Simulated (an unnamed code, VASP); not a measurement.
# Cross-check of MoSe2 between VASP and the unnamed code, part 2 of 2

Aim: how closely do two programs agree when they are given the same cell, functional and k mesh? The cell is taken from a series of runs on this material, whose earlier steps may have relaxed, scaled, displaced or heated it; both programs get it as it stands.

VASP 6.6.1 and the unnamed code.

So far: The starting structure; VASP: zone-centre phonons, PBE with D3(BJ).

**3. The unnamed code: zone-centre phonons, PBE with D3(BJ)**

Level of this step: the unnamed code beside VASP: Kohn-Sham DFT, plane waves, PBE with D3(BJ) (unnamed code).

The unnamed code runs on its PAW soft_1 files.

The same cell, functional and mesh now go to the unnamed code, which takes its cutoff from its data sets.

Input file input.yaml:

```yaml
crystal:
  lattice:
    - [3.2769230914, 0.0, 0.0]
    - [-1.6384615457, 2.8378986434, 0.0]
    - [0.0, 0.0, 12.7293868783]
  atoms:
    - { symbol: Mo, position: [0.3333333333, 0.6666666667, 0.25] }
    - { symbol: Mo, position: [0.6666666667, 0.3333333333, 0.75] }
    - { symbol: Se, position: [0.3333333333, 0.6666666667, 0.618496541] }
    - { symbol: Se, position: [0.6666666667, 0.3333333333, 0.118496541] }
    - { symbol: Se, position: [0.3333333333, 0.6666666667, 0.881503459] }
    - { symbol: Se, position: [0.6666666667, 0.3333333333, 0.381503459] }
kpoints:
  mp_grid: { grid: [12, 12, 3] }
hamiltonian:
  xc: pbe
  dispersion: d3bj
  pseudopotentials: { kind: paw, paw: { folder: soft_1 } }
scf:
  occupations: { method: fixed }
output:
  eigenvalues: true
phonons:
  method: dfpt
  dielectric: true
  rigid_motions: translations
```

The run is started by

```sh
> dft run input.yaml --threads 4 --pin off --max-ram 16384MiB --backend cpu --events-out ev --progress --plain --runs-dir out
```

Numbers of over 12 decimals in the logs are rounded to 6 here.

The program printed:

```text
Engine: dft, aarch64-unknown-linux-gnu
Pseudopotentials: kind: paw
Pseudopotential: Mo, paw, valence charge 14, recommended cutoff 420 eV (normal), soft_1/Mo.paw
Pseudopotential: Se, paw, valence charge 16, recommended cutoff 420 eV (normal), soft_1/Se.paw
Functional definition: PBE
  parameter kappa = 0.804
  parameter beta = 0.066725
  exchange = pbe_x(kappa = kappa, mu = beta*pi^2/3)
  correlation = pbe_c(beta = beta)
Crystal: 6 atoms, lattice volume = 118.378 Å³
Basis set: ecut = 420 eV, 2347 PW (Γ), exchange–correlation on 48×48×180 points (8 copies of the dense FFT grid, shifted against one another)
Bands: 56, of which v1, the nominal top of the filled ones, is band 46 counted from 1 (45 counted from 0)
Symmetry: 24 space group operations
k-points: 121 of 432 (irreducible under 2 space group operations, time reversal used)
Non-local potential: Mo, projectors of the file, l = 0: 3, l = 1: 2, l = 2: 2, l = 3: 1
Non-local potential: Se, projectors of the file, l = 0: 2, l = 1: 2, l = 2: 3, l = 3: 1
PAW form: soft (Blöchl's): semilocal exchange-correlation on the pseudo side does not see the compensation charge
PAW one-centre angular grid: Mo, 590 points (default); XC on 64 Gauss nodes
PAW one-centre angular grid: Se, 590 points (default); XC on 64 Gauss nodes
Initial density: superposition of atomic densities (chi_scale 0.1, normalization cell, long waves kept (reshape's long-wave potential 0.08 eV rms))
Initial wavefunctions: pseudopotential atomic-orbital guess
Functional: x = pbe(κ = 0.804, μ = 0.219515), c = pbe(β = 0.066725)
SCF iter   1: F=—  HF=-31796.688964 eV  |F-HF|=—  |Δ(HF+E_count)|=         —  Δρ=4.24e-2  dr2=5.70e0  ethr=3.10e-3  ⟨swp⟩=4.8  Hψ=20722  notcnv=0  defer=723
preconditioner: auto → Resta (q_TF=auto, 2.616 Å⁻¹)  ε∞=6.5  [insulator: Δε(μ)=0.693 eV  Ē_g=8.736 eV  n_scr=40 (ndim 8)  ℏωp=20.5 eV  f_vac=0.012  ε∞_Penn≈6.5]
SCF iter   2: F=—  HF=-31795.699124 eV  |F-HF|=—  |Δ(HF+E_count)|=   9.90e-1  Δρ=2.69e-2  dr2=1.47e0  ethr=3.10e-3  ⟨swp⟩=2.0  Hψ=9007  notcnv=0  defer=585
SCF iter   3: F=—  HF=-31795.375457 eV  |F-HF|=—  |Δ(HF+E_count)|=   3.24e-1  Δρ=1.44e-2  dr2=7.50e-1  ethr=1.60e-3  ⟨swp⟩=2.5  Hψ=10258  notcnv=0  defer=477
SCF iter   4: F=—  HF=-31795.282759 eV  |F-HF|=—  |Δ(HF+E_count)|=   9.27e-2  Δρ=3.70e-3  dr2=1.91e-2  ethr=8.15e-4  ⟨swp⟩=2.0  Hψ=7969  notcnv=0  defer=887
SCF iter   5: F=—  HF=-31795.284262 eV  |F-HF|=—  |Δ(HF+E_count)|=   1.50e-3  Δρ=8.73e-4  dr2=2.64e-3  ethr=2.08e-5  ⟨swp⟩=2.3  Hψ=11987  notcnv=0  defer=968
SCF iter   6: F=—  HF=-31795.284831 eV  |F-HF|=—  |Δ(HF+E_count)|=   5.69e-4  Δρ=3.73e-4  dr2=1.96e-4  ethr=2.87e-6  ⟨swp⟩=2.0  Hψ=12092  notcnv=0  defer=968
SCF iter   7: F=—  HF=-31795.284833 eV  |F-HF|=—  |Δ(HF+E_count)|=   2.55e-6  Δρ=1.49e-4  dr2=5.76e-5  ethr=2.14e-7  ⟨swp⟩=2.0  Hψ=11934  notcnv=0  defer=793
SCF iter   8: F=—  HF=-31795.284866 eV  |F-HF|=—  |Δ(HF+E_count)|=   3.29e-5  Δρ=5.46e-5  dr2=2.57e-6  ethr=6.26e-8  ⟨swp⟩=2.0  Hψ=8426  notcnv=0  defer=242
SCF iter   9: F=—  HF=-31795.284872 eV  |F-HF|=—  |Δ(HF+E_count)|=   5.60e-6  Δρ=1.24e-5  dr2=1.36e-7  ethr=2.79e-9  ⟨swp⟩=2.1  Hψ=8713  notcnv=0  defer=242
SCF iter  10: F=—  HF=-31795.284872 eV  |F-HF|=—  |Δ(HF+E_count)|=   1.91e-7  Δρ=3.95e-6  dr2=1.24e-8  ethr=1.48e-10  ⟨swp⟩=2.4  Hψ=10012  notcnv=0  defer=242
SCF iter  11: F=—  HF=-31795.284872 eV  |F-HF|=—  |Δ(HF+E_count)|=   1.41e-8  Δρ=1.01e-6  dr2=7.33e-10  ethr=1.35e-11  ⟨swp⟩=2.0  Hψ=11858  notcnv=0  defer=242
SCF iter  12: F=—  HF=-31795.284872 eV  |F-HF|=—  |Δ(HF+E_count)|=  3.27e-10  Δρ=2.74e-7  dr2=1.89e-10  ethr=1.00e-12  ⟨swp⟩=13.1  Hψ=39651  notcnv=0
SCF iter  13: F=-31795.284872 eV  HF=-31795.284872 eV  |F-HF|=8.00e-11  |Δ(HF+E_count)|=  1.46e-11  Δρ=1.76e-7  dr2=9.26e-11  ethr=1.00e-12  ⟨swp⟩=6.0  Hψ=30803  notcnv=0
SCF 1 converged in 13 iterations: F = -31795.284872 eV  dr2 = 9.26e-11
  greatest PAW one-centre occupation: 1.000 electrons in one spin orbital (limit 2), on the Se atom at site 5 (counted from 0), in its partial waves of l = 2
NSCF: frozen V_eff on 4 k-points
DFPT response loops at Γ: preconditioner auto → Resta (q_TF=auto, 2.616 Å⁻¹)  ε∞=8.8 (no band partly filled); β = 1.00, the filter's whole step (`scf.mixing.beta` (0.50) is not read by the response loops at its default; to damp them type it under 1.00, their step now; it binds the ground state too); Broyden in place of MSR1
── the response to a field inside a basis, on 12×12×4 k-points: an SCF that follows is theirs, and a resumed run solves both again ──
Bands: 47, of which v1, the nominal top of the filled ones, is band 46 counted from 1 (45 counted from 0)
k-points: 84 of 576 (irreducible under 8 space group operations)
Initial density: handed on by an earlier stage of this run
Initial wavefunctions: pseudopotential atomic-orbital guess (no wavefunctions were taken with the density)
Eigensolver: Dense (84 Hₖ)
SCF iter   1: F=—  HF=-31795.060257 eV  |F-HF|=—  |Δ(HF+E_count)|=         —  Δρ=5.19e-4  dr2=1.06e-4  ethr=1.00e-1
preconditioner: auto → Resta (q_TF=auto, 2.616 Å⁻¹)  ε∞=10.2  [insulator: Δε(μ)=0.830 eV  Ē_g=6.760 eV  n_scr=40 (ndim 8)  ℏωp=20.5 eV  f_vac=0.028  ε∞_Penn≈10.2]
SCF iter   2: F=—  HF=-31795.060339 eV  |F-HF|=—  |Δ(HF+E_count)|=   8.18e-5  Δρ=3.02e-4  dr2=4.14e-5  ethr=1.15e-7
SCF iter   3: F=—  HF=-31795.060382 eV  |F-HF|=—  |Δ(HF+E_count)|=   4.26e-5  Δρ=5.18e-5  dr2=4.91e-6  ethr=4.50e-8
SCF iter   4: F=—  HF=-31795.060381 eV  |F-HF|=—  |Δ(HF+E_count)|=   2.53e-7  Δρ=2.38e-5  dr2=1.08e-6  ethr=5.33e-9
SCF iter   5: F=-31795.060382 eV  HF=-31795.060382 eV  |F-HF|=1.68e-8  |Δ(HF+E_count)|=   4.00e-7  Δρ=7.57e-6  dr2=7.96e-8  ethr=1.17e-9
SCF 1 converged in 5 iterations: F = -31795.060382 eV  dr2 = 7.96e-8
  greatest PAW one-centre occupation: 1.000 electrons in one spin orbital (limit 2), on the Se atom at site 3 (counted from 0), in its partial waves of l = 2
DFPT response loops at Γ: preconditioner auto → Resta (q_TF=auto, 2.616 Å⁻¹)  ε∞=8.5 (no band partly filled); β = 1.00, the filter's whole step (`scf.mixing.beta` (0.50) is not read by the response loops at its default; to damp them type it under 1.00, their step now; it binds the ground state too); Broyden in place of MSR1
SCF converged after 13 iterations
Free energy (F): -31795.284872 eV
Harris-Foulkes:  -31795.284872 eV  (|F-HF|=8.00e-11)
Internal energy: -31795.284872 eV  (E = F + TS)
E sigma→0 (E₀):  -31795.284872 eV
Fermi energy:    12.506983 eV
--- Per-component energies (eV) ---
  E_band       = -1624.511905
  E_kinetic    = 1290.693286
  E_local      = -12326.669196  (includes V_loc(G=0)·N_el)
  E_nonlocal   = -1119.741618
  E_hartree    = 6203.406093
  E_xc         = -695.313709
  E_vxc        = -804.372454  (∫ρ·V_xc dr)
  E_paw        = -14943.735683  (= ΣΔE_a)
  E_vpaw       = -1071.232321  (= ΣTr[D̂ρ^β])
  E_aug_tail   = -0.001459  (compensation charges beyond the density's cutoff)
  E_ewald      = -10201.046022
  E_disp       = -2.876565  (pairwise vdW)
  E_smearing   = -0.000000  (= −TS)
  E_closure    = -0.000000  (closes the sum)
  Σ components = -31795.284872   (vs F -31795.284872, Δ=0.00e0)
--- Band table (eV; the first three rows and the last of 121) ---
  k-point 0: bands = [... 42 lower, 11.0280, 11.3167, 11.8235, 12.5070, 14.9719, 14.9719, 15.0606, 15.0606, ... 6 higher]
  k-point 1: bands = [... 42 lower, 11.0126, 11.0126, 12.1922, 12.4396, 14.9783, 14.9783, 15.0081, 15.0081, ... 6 higher]
  k-point 2: bands = [... 42 lower, 11.0159, 11.3438, 11.9518, 12.3303, 14.7718, 14.7918, 14.8410, 14.9456, ... 6 higher]
  k-point 120: bands = [... 42 lower, 10.2433, 10.4953, 11.6331, 11.7206, 13.7575, 14.0745, 14.4243, 14.5233, ... 6 higher]
--- Phonons (Γ-DFPT): 4 representative perturbations + reference, on 121 of 432 k-points (Σ response iterations 14) ---
  k mesh reduced under 2 symmetry operations, with k and −k counted as one. Each operation leaves every solved perturbation unchanged. A smaller set is not considered because the run solves the response to a homogeneous field
  ASR residual: 1.911e-4 → 0.000e0 eV/Å²; symmetrization residual: 5.197e-5 eV/Å²
  pairwise dispersion correction: d3bj (s6 = 1.0, s8 = 0.7875, a1 = 0.4289, a2_bohr = 4.4407), with the weights of each atom's references fixed at the reference crystal's, and the forces and stress that the weights' published response gives there kept as a pressure on the atom's counted neighbours (hamiltonian.dispersion)
  ASR residual per site (eV/Å²): 1.91e-4 1.91e-4 8.33e-5 8.33e-5 8.33e-5 8.33e-5
  Γ frequencies (cm⁻¹): 0.00 0.00 0.00 30.12 30.12 51.42 165.27 165.27 167.52 167.52 237.86 244.21 282.25 282.25 282.49 282.49 346.17 350.02
  ε∞ (high-frequency dielectric tensor):
       17.054655    -0.000000     0.000000
       -0.000000    17.054655     0.000000
        0.000000     0.000000     8.892562
  ε⁰ (static dielectric tensor: ions relaxed, cell fixed):
       17.617019     0.000000     0.000000
        0.000000    17.617019     0.000000
        0.000000     0.000000     9.031653
  ε⁰ − ε∞ (ionic part):
        0.562364     0.000000    -0.000000
        0.000000     0.562364     0.000000
       -0.000000     0.000000     0.139092
  softest optical mode at Γ: 30.12 cm⁻¹; the repairs (sum rule, projections) moved no ω² at Γ by more than (1.94 cm⁻¹)²
  Born effective charges Z* (e; rows j = field, columns β = displacement):
    site 0:
        -1.79501   -0.00000    0.00000
        -0.00000   -1.79501   -0.00000
         0.00000   -0.00000   -1.09394
    site 1:
        -1.79501    0.00000    0.00000
        -0.00000   -1.79501   -0.00000
         0.00000   -0.00000   -1.09394
    site 2:
         0.89751    0.00000   -0.00000
         0.00000    0.89751    0.00000
        -0.00000    0.00000    0.54697
    site 3:
         0.89751   -0.00000    0.00000
         0.00000    0.89751    0.00000
        -0.00000    0.00000    0.54697
    site 4:
         0.89751   -0.00000    0.00000
         0.00000    0.89751    0.00000
         0.00000    0.00000    0.54697
    site 5:
[...]
Z* charge neutrality: 3.346e-2 e pre-enforcement
  solved inside a basis spanned on kpoints, on 12×12×4 k-points, its susceptibility summed on 16×16×4: ε∞ is read to err by 9.1e-2, Z* by 2.7e-2 e (field_mesh: kpoints solves on kpoints); Z* is corrected for what the basis lacks
  optical modes at Γ without the LO–TO term, one row a degenerate level:
      ω (cm⁻¹)  modes    IR ((D/Å)²/amu)
[...]
optical modes at Γ + LO–TO along q̂ = [1.0000, 0.0000, 0.0000]:
      ω (cm⁻¹)  modes    IR ((D/Å)²/amu)
[...]
optical modes at Γ + LO–TO along q̂ = [0.0000, 1.0000, 0.0000]:
      ω (cm⁻¹)  modes    IR ((D/Å)²/amu)
[...]
optical modes at Γ + LO–TO along q̂ = [0.0000, 0.0000, 1.0000]:
      ω (cm⁻¹)  modes    IR ((D/Å)²/amu)
[...]
165.27      2             0.0000
        167.52      2             0.0000
        237.86      1             0.0000
        244.21      1             0.0000
        282.25      2             0.0000
        282.49      2             4.9815
        348.86      1             0.9251
        350.02      1             0.0000
```

Run time: 4.3 min. Hardware: 4 threads of Arm Neoverse V1, shared host; peak memory 3.2 GiB.

**4. Comparison**

Known differences besides the potentials themselves: fixed occupations in the unnamed code, narrow Gaussian smearing in VASP; the data sets hold 92 valence electrons in the unnamed code (on its PAW soft_1 files) and 52 in VASP; the cutoff is 420 eV in the unnamed code and 500 eV in VASP; the unnamed code takes the dispersion share of the force constants at frozen C6 weights, VASP differentiates the full forces; VASP uses finite displacements, the unnamed code perturbation theory. Total energies have different zeros and are not compared.

Compared:

| quantity | unnamed code | VASP | difference |
| --- | --- | --- | --- |
| optical mode 1 to 2 (cm⁻¹) | 30.1 | 30.5 | -0.3 |
| optical mode 3 (cm⁻¹) | 51.4 | 51.7 | -0.63 % |
| optical mode 4 to 5 (cm⁻¹) | 165.3 | 165.5 | -0.16 % |
| optical mode 6 to 7 (cm⁻¹) | 167.5 | 167.8 | -0.16 % |
| optical mode 8 (cm⁻¹) | 237.9 | 238.7 | -0.33 % |
| optical mode 9 (cm⁻¹) | 244.2 | 245.0 | -0.32 % |
| optical mode 10 to 11 (cm⁻¹) | 282.2 | 282.7 | -0.14 % |
| optical mode 12 to 13 (cm⁻¹) | 282.5 | 282.9 | -0.15 % |
| optical mode 14 (cm⁻¹) | 346.2 | 347.3 | -0.32 % |
| optical mode 15 (cm⁻¹) | 350.0 | 351.2 | -0.33 % |

Modes are paired by rising frequency, not by their patterns, so a pair may set unlike modes beside each other; they are those without the splitting of longitudinal modes.

**5. Summary of results**

```
r.m.s. difference of the optical zone-centre modes, each program's sorted by frequency (zone-centre phonons, PBE with D3(BJ)) : 0.58 cm⁻¹
difference in optical mode 3 (zone-centre phonons, PBE with D3(BJ))                                                           : -0.6 %
```

What this shows: The r.m.s. difference of the optical zone-centre modes, each program's sorted by frequency is 0.58 cm⁻¹ (zone-centre phonons, PBE with D3(BJ)). The data sets hold unlike numbers of valence electrons (92 in the unnamed code and 52 in VASP), so part of the differences may come from the potentials. Among the rows given in per cent, the largest difference of the zone-centre phonons, PBE with D3(BJ) pair is in optical mode 3, -0.6 %. How closely two codes agree says nothing of how well the functional describes the real material.

[Lines on the potential files, build, host, timing and source positions are cut from VASP's logs without a mark.]

[Logs are printed without paths, hosts, clocks, repeated set-up lines and the standing remarks that a program may print on its own settings, such as how far it seeks lower states.]

[Hosts, paths, dates, database ids (printed as entryN), source tags and the programs' standing remarks are cut or masked in the printed files.]

[VASP runs that did not converge can be left out without a line of their own.]
